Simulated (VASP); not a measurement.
# LuP (Fm-3m) in VASP: further runs

LuP is run at these levels: PBEsol; tasks: single point, relaxation of cell and atoms.

All numbers are computed with VASP 6.6.1; they aren't measurements. Logs are shortened: lines on timing, memory, paths and dates and some standing lists are left out, and cuts for length are marked.

## (1) The cell of the first run

It takes space group Fm-3m (No. 225, cubic). Conventional cell: a = 5.449 Å, b = 5.449 Å, c = 5.449 Å, α = 90.00°, β = 90.00°, γ = 90.00°. Within 3.6 Å of Lu (site symmetry m-3m) lie 6 P at 2.72 Å. Within 3.6 Å of P (site symmetry m-3m) lie 6 Lu at 2.72 Å.

## (2) Single point, PBEsol

Input file INCAR:

```
SYSTEM = LuP
PREC = Accurate
ENCUT = 600
EDIFF = 1E-6
ISMEAR = -1
SIGMA = 0.1
LREAL = .False.
LASPH = .True.
NELM = 120
ALGO = Normal
ISIF = 2
LWAVE = .False.
LCHARG = .False.
GGA = PS
NBANDS = 22
GGA_COMPAT = .False.
```

Input file KPOINTS:

```
Automatic mesh
0
Gamma
  7 7 7
  0 0 0
```

Input file POSCAR:

```
LuP
1.0
    3.8527794968      0.0000000000      0.0000000000
    1.9263897484      3.3366049194      0.0000000000
    1.9263897484      1.1122016398      3.1457812862
Lu P
1 1
Direct
    0.0000000000      0.0000000000      0.0000000000
    0.5000000000      0.5000000000      0.5000000000
```

Potentials or basis: VASP PAW PBE potentials, release 64 (Lu, P).

On the command line:

```sh
> cat potpaw_PBE.64/Lu/POTCAR potpaw_PBE.64/P/POTCAR > POTCAR
> mpirun -np 1 vasp_std > vasp.out
```

OUTCAR:

```text
SYSTEM = LuP
   PREC = Accurate
   ENCUT = 600
   EDIFF = 1E-6
   ISMEAR = -1
   LREAL = .False.
   LASPH = .True.
   NELM = 120
   ISIF = 2
   GGA = PS

 ion  position               nearest neighbor table
   1  0.000  0.000  0.000-   2 2.72   2 2.72   2 2.72   2 2.72   2 2.72   2 2.72
   2  0.500  0.500  0.500-   1 2.72   1 2.72   1 2.72   1 2.72   1 2.72   1 2.72

  LATTYP: Found a face centered cubic cell.
 ALAT       =     5.4486530172

  Lattice vectors:

 A1 = (   3.8527794968,   0.0000000000,   0.0000000000)
 A2 = (   1.9263897484,   3.3366049194,   0.0000000000)
 A3 = (   1.9263897484,   1.1122016398,   3.1457812862)

Analysis of symmetry for initial positions (statically):
=====================================================================
 Subroutine PRICEL returns:
 Original cell was already a primitive cell.

 Routine SETGRP: Setting up the symmetry group for a
 face centered cubic supercell.

 Subroutine GETGRP returns: Found 48 space group operations
 (whereof 48 operations were pure point group operations)
 out of a pool of 48 trial point group operations.

The static configuration has the point symmetry O_h .

Analysis of symmetry for dynamics (positions and initial velocities):
=====================================================================
 Subroutine PRICEL returns:
 Original cell was already a primitive cell.

 Routine SETGRP: Setting up the symmetry group for a
 face centered cubic supercell.

 Subroutine GETGRP returns: Found 48 space group operations
 (whereof 48 operations were pure point group operations)
 out of a pool of 48 trial point group operations.

The dynamic configuration has the point symmetry O_h .

 Subroutine INISYM returns: Found 48 space group operations
 (whereof 48 operations are pure point group operations),
 and found     1 'primitive' translations

----------------------------------------------------------------------------------------

                                     Primitive cell

  volume of cell :      40.4397

  direct lattice vectors                    reciprocal lattice vectors
     3.852779497  0.000000000  0.000000000     0.259552876 -0.149852923 -0.105962018
     1.926389748  3.336604919  0.000000000     0.000000000  0.299705846 -0.105962018
     1.926389748  1.112201640  3.145781286     0.000000000  0.000000000  0.317886054

  length of vectors
     3.852779497  3.852779497  3.852779497     0.317886054  0.317886054  0.317886054

  position of ions in fractional coordinates (direct lattice)
     0.000000000  0.000000000  0.000000000
     0.500000000  0.500000000  0.500000000

  ion indices of the primitive-cell ions
   primitive index   ion index
                 1           1
                 2           2

----------------------------------------------------------------------------------------

 KPOINTS: Automatic mesh

Automatic generation of k-mesh.
 Grid dimensions read from file:
 generate k-points for:    7    7    7

 Generating k-lattice:

  Cartesian coordinates                     Fractional coordinates (reciprocal lattice)
     0.037078982 -0.021407560 -0.015137431     0.142857143  0.000000000  0.000000000
     0.000000000  0.042815121 -0.015137431     0.000000000  0.142857143  0.000000000
     0.000000000  0.000000000  0.045412293     0.000000000  0.000000000  0.142857143

  Length of vectors
     0.045412293  0.045412293  0.045412293

  Shift w.r.t. Gamma in fractional coordinates (k-lattice)
     0.000000000  0.000000000  0.000000000

 Subroutine IBZKPT returns following result:
 ===========================================

 Found     20 irreducible k-points:

 Following reciprocal coordinates:
            Coordinates               Weight
  0.000000  0.000000  0.000000      1.000000
  0.142857  0.000000  0.000000      8.000000
  0.285714  0.000000  0.000000      8.000000
  0.428571  0.000000  0.000000      8.000000
  0.142857  0.142857  0.000000      6.000000
  0.285714  0.142857  0.000000     24.000000
[... 12 lines left out ...]
 -0.428571  0.428571  0.142857     24.000000
 -0.285714  0.428571  0.142857     24.000000
   k-points           NKPTS =     20   k-points in BZ     NKDIM =     20   number of bands    NBANDS=     22
   number of dos      NEDOS =    301   number of ions     NIONS =      2
   total plane-waves  NPLWV =  32768
   dimension x,y,z NGX =    32 NGY =   32 NGZ =   32
   dimension x,y,z NGXF=    64 NGYF=   64 NGZF=   64
   ions per type =               1   1
   NGX,Y,Z   is equivalent  to a cutoff of  13.81, 13.81, 13.81 a.u.
   NGXF,Y,Z  is equivalent  to a cutoff of  27.62, 27.62, 27.62 a.u.
 SYSTEM =  LuP
   PREC   = accura    normal or accurate (medium, high low for compatibility)
   ISTART =      0    job   : 0-new  1-cont  2-samecut
   ICHARG =      2    charge: 1-file 2-atom 10-const
   ISPIN  =      1    spin polarized calculation?
   LNONCOLLINEAR =      F non collinear calculations
   LSORBIT =      F    spin-orbit coupling
   LASPH  =      T    aspherical Exc in radial PAW
   ENCUT  =  600.0 eV  44.10 Ry    6.64 a.u.   7.69  7.69  7.69*2*pi/ulx,y,z
   NELM   =    120;   NELMIN=  2; NELMDL= -5     # of ELM steps
   EDIFF  = 0.1E-05   stopping-criterion for ELM
   LREAL  =      F    real-space projection
   EDIFFG = 0.1E-04   stopping-criterion for IOM
   NSW    =      0    number of steps for IOM
   IBRION =     -1    ionic relax: 0-MD 1-quasi-New 2-CG
   NFREE  =      0    steps in history (QN), initial steepest desc. (CG)
   ISIF   =      2    stress and relaxation
   ISYM   =      2    0-nonsym 1-usesym 2-fastsym
   POTIM  = 0.5000    time-step for ionic-motion
   TEBEG  =    0.0;   TEEND  =   0.0 temperature during run
   PSTRESS=    0.0 pullay stress
   NELECT =      30.0000    total number of electrons
   NUPDOWN=      -1.0000    fix difference up-down
   EMIN   =  10.00;   EMAX   =-10.00  energy-range for DOS
   EFERMI =   0.00;   METHOD = LEGACY
   ISMEAR =    -1;   SIGMA  =   0.10  broadening in eV -4-tet -1-fermi 0-gaus
   EFERMI_NEDOS =   21; number of points for ismear=-14 and -15
   IALGO  =     38    algorithm
   IMIX   =      4    mixing-type and parameters
     AMIX     =   0.40;   BMIX     =  1.00
     AMIX_MAG =   1.60;   BMIX_MAG =  1.00
  volume/ion in A,a.u.               =      20.22       136.45
  Fermi-wavevector in a.u.,A,eV,Ry     =   1.481993  2.800560 29.882512  2.196303
  Thomas-Fermi vector in A             =   2.595834
   LORBIT       =      0    0 simple, 1 ext, 2 COOP (PROOUT), +10 PAW based schemes
   GGA     = PS    functional components
   LHFCALC =     F    Hartree Fock is set to
   AEXX    =    0.0000 exact exchange contribution
   IVDW    =     0    specifies the selected vdW correction
   LEPSILON=     F    determine dielectric tensor
   LRPA    =     F    only Hartree local field effects (RPA)
 non-spin polarized calculation
  energy-cutoff  :      600.00
  volume of cell :       40.44
 maximum number of plane-waves:      1363
   NGX = 15   NGY = 15   NGZ = 15

 number of electron      29.9999998 magnetization

 Free energy of the ion-electron system (eV)
  ---------------------------------------------------
  ext. energy  EPLUGINS =         0.00000000
  ---------------------------------------------------
  free energy    TOTEN  =       -13.91340154 eV

  energy without entropy =      -13.90382689  energy(sigma->0) =      -13.90861421

 E-fermi :   4.1843     XC(G=0): -11.2975

 val. band max:        4.1271718959   @ k =   0.1429   0.1429   0.0000
 cond. band min:       4.2398515423   @ k =   0.2857   0.2857   0.0000
 fundamental gap:      0.1126796464
 Fermi energy:         4.1842726667

 k-point     1 :       0.0000    0.0000    0.0000
  band No.  band energies     occupation
      1     -51.2392      2.00000
      2     -21.8685      2.00000
      3     -21.8685      2.00000
      4     -21.8685      2.00000
      5      -6.9577      2.00000
      6      -0.1177      2.00000
[... 14 lines left out ...]
     21       8.9581      0.00000
     22      13.0796      0.00000

 k-point     2 :       0.1429    0.0000    0.0000
  band No.  band energies     occupation
      1     -51.2379      2.00000
      2     -21.9113      2.00000
      3     -21.8730      2.00000
      4     -21.8730      2.00000
      5      -6.6529      2.00000
      6      -0.1326      2.00000
[... 14 lines left out ...]
     21      10.2270      0.00000
     22      14.0150      0.00000

 k-point     3 :       0.2857    0.0000    0.0000
  band No.  band energies     occupation
      1     -51.2349      2.00000
      2     -22.0055      2.00000
      3     -21.8831      2.00000
      4     -21.8831      2.00000
      5      -5.8452      2.00000
      6      -0.1986      2.00000
[... 14 lines left out ...]
     21      11.6572      0.00000
     22      14.3488      0.00000

 k-point     4 :       0.4286    0.0000    0.0000
  band No.  band energies     occupation
      1     -51.2326      2.00000
      2     -22.0791      2.00000
      3     -21.8911      2.00000
      4     -21.8911      2.00000
      5      -4.9463      2.00000
      6      -0.7065      2.00000
[... 14 lines left out ...]
     21      11.9441      0.00000
     22      13.8717      0.00000

 k-point     5 :       0.1429    0.1429    0.0000
  band No.  band energies     occupation
      1     -51.2374      2.00000
      2     -21.9085      2.00000
      3     -21.8826      2.00000
      4     -21.8826      2.00000
      5      -6.5716      2.00000
      6      -0.1228      2.00000
[... 317 lines left out ...]
 k-point    18 :      -0.4286    0.2857    0.1429
  band No.  band energies     occupation
      1     -51.2311      2.00000
      2     -22.0412      2.00000
      3     -21.9555      2.00000
      4     -21.9137      2.00000
      5      -5.0101      2.00000
      6      -0.1748      2.00000
[... 14 lines left out ...]
     21      12.0470      0.00000
     22      14.2222      0.00000

 k-point    19 :      -0.4286    0.4286    0.1429
  band No.  band energies     occupation
      1     -51.2303      2.00000
      2     -22.0334      2.00000
      3     -21.9603      2.00000
      4     -21.9395      2.00000
      5      -5.1935      2.00000
      6      -0.0997      2.00000
[... 14 lines left out ...]
     21      11.8641      0.00000
     22      14.5916      0.00000

 k-point    20 :      -0.2857    0.4286    0.1429
  band No.  band energies     occupation
      1     -51.2302      2.00000
      2     -22.0068      2.00000
      3     -22.0003      2.00000
      4     -21.9353      2.00000
      5      -5.0229      2.00000
      6      -0.1093      2.00000
[... 14 lines left out ...]
     21      13.4096      0.00000
     22      14.6026      0.00000

------------------------ aborting loop because EDIFF is reached ----------------------------------------

  FORCE on cell =-STRESS in cart. coord.  units (eV):
  Direction    XX          YY          ZZ          XY          YZ          ZX
  --------------------------------------------------------------------------------------
  -------------------------------------------------------------------------------------
  Total        0.0903054      0.0903054      0.0903054      0.0000000      0.0000000     -0.0000000
  in kB        3.5778075      3.5778075      3.5778075      0.0000000      0.0000000     -0.0000000
  external PRESSURE =       3.5778075 kB  Pullay stress =       0.0000000 kB

 VOLUME and BASIS-vectors are now :
 -----------------------------------------------------------------------------
  energy-cutoff  :      600.00
  volume of cell :       40.44
      direct lattice vectors                 reciprocal lattice vectors
     3.852779497  0.000000000  0.000000000     0.259552876 -0.149852923 -0.105962018
     1.926389748  3.336604919  0.000000000     0.000000000  0.299705846 -0.105962018
     1.926389748  1.112201640  3.145781286     0.000000000  0.000000000  0.317886054

 POSITION                                       TOTAL-FORCE (eV/Angst)
 -----------------------------------------------------------------------------------
      0.00000      0.00000      0.00000         0.000000     -0.000000      0.000000
      3.85278      2.22440      1.57289        -0.000000      0.000000      0.000000
 -----------------------------------------------------------------------------------
    total drift:                               -0.000000      0.000000      0.000000

  FREE ENERGIE OF THE ION-ELECTRON SYSTEM (eV)
  ---------------------------------------------------
  free  energy   TOTEN  =       -13.9134015375 eV

  energy  without entropy=      -13.9038268900  energy(sigma->0) =      -13.90861421
```

Run time: 15 s. Hardware: 1 thread of Intel Xeon (Emerald Rapids), shared host; peak memory 0.2 GiB.

Results:

* Free energy: -13.9134 eV
* Pressure: 0.4 GPa
* Band gap on the k mesh: zero (bands 15 and 16 overlap by 1.35 eV)

Caveat: the PAW data sets were made with another functional, which shifts forces and pressure a little; spin-orbit coupling is left out, which moves the levels of the heavy elements.

## (3) Relaxation of cell and atoms, PBEsol

This run uses another cell than the first one, of 21.07 Å³/atom.

Input file INCAR:

```
SYSTEM = LuP
PREC = Accurate
ENCUT = 600
EDIFF = 1E-7
ISMEAR = -1
SIGMA = 0.1
LREAL = .FALSE.
LASPH = .TRUE.
NELM = 120
ALGO = Normal
ISIF = 3
LWAVE = .FALSE.
LCHARG = .FALSE.
GGA = PS
IBRION = 2
NSW = 80
EDIFFG = -0.03
GGA_COMPAT = .FALSE.
NELMIN = 4
```

Input file KPOINTS:

```
regular mesh
0
G
  7 7 7
  0 0 0
```

Input file POSCAR:

```
LuP
1.0
    3.9058560000      0.0000000000      0.0000000000
    1.9529280000      3.3825705195      0.0000000000
    1.9529280000      1.1275235065      3.1891180696
Lu P
1 1
Direct
    0.0000000000      0.0000000000      0.0000000000
    0.5000000000      0.5000000000      0.5000000000
```

Potentials or basis: VASP PAW PBE potentials, release 64 (Lu, P).

On the command line:

```sh
> cat potpaw_PBE.64/Lu/POTCAR potpaw_PBE.64/P/POTCAR > POTCAR
> mpirun -np 1 vasp_std > vasp.out
```

It took 56 s on 1 thread of Intel Xeon (Emerald Rapids), shared host; peak memory 0.21 GiB.

The run converged. Its results:

| Quantity | Value |
| --- | --- |
| Free energy | -13.9138 eV |
| Relaxed volume | 20.31 Å³/atom |
| Relaxed cell | a = 3.858 Å, b = 3.858 Å, c = 3.858 Å, α = 60.00°, β = 60.00°, γ = 60.00° |
| Space group after relaxing (to 0.1 Å) | Fm-3m (No. 225) |
| Energy gained by relaxing | 7.9 meV/atom |
| Ionic steps | 3 |
| Pressure after relaxing | 0.0 GPa |
| Band gap on the k mesh | zero (bands 15 and 16 overlap by 1.33 eV) |

Step by step:
| step | energy change (eV) | largest force (eV/Å) | pressure (GPa) | volume (Å³) |
| --- | --- | --- | --- | --- |
| 1 | 0.0000 | 0.0000 | -3.23 | 42.13 |
| 2 | -0.0080 | 0.0000 | 2.46 | 39.60 |
| 3 | -0.0158 | 0.0000 | -0.03 | 40.62 |

Final structure:
```xyz
2
Lattice="3.8585 0.0000 0.0000 1.9292 3.3415 0.0000 1.9292 1.1138 3.1504" Properties=species:S:1:pos:R:3 pbc="T T T"
Lu    1.9292    1.1138    3.1504
P     3.8585    2.2277    1.5752
```

Levels at points of the mesh, in eV from the Fermi level:
| k point | band 13 | band 14 | band 15 | band 16 | band 17 | band 18 |
| --- | --- | --- | --- | --- | --- | --- |
| (0.00, 0.00, 0.00) | 0.78 | 0.78 | 0.78 | 1.64 | 1.64 | 1.64 |

Caveat: the PAW data sets were made with another functional, which shifts forces and pressure a little; spin-orbit coupling is left out, which moves the levels of the heavy elements.

The gap in the log of VASP goes by the Fermi energy; the results here count the filled bands.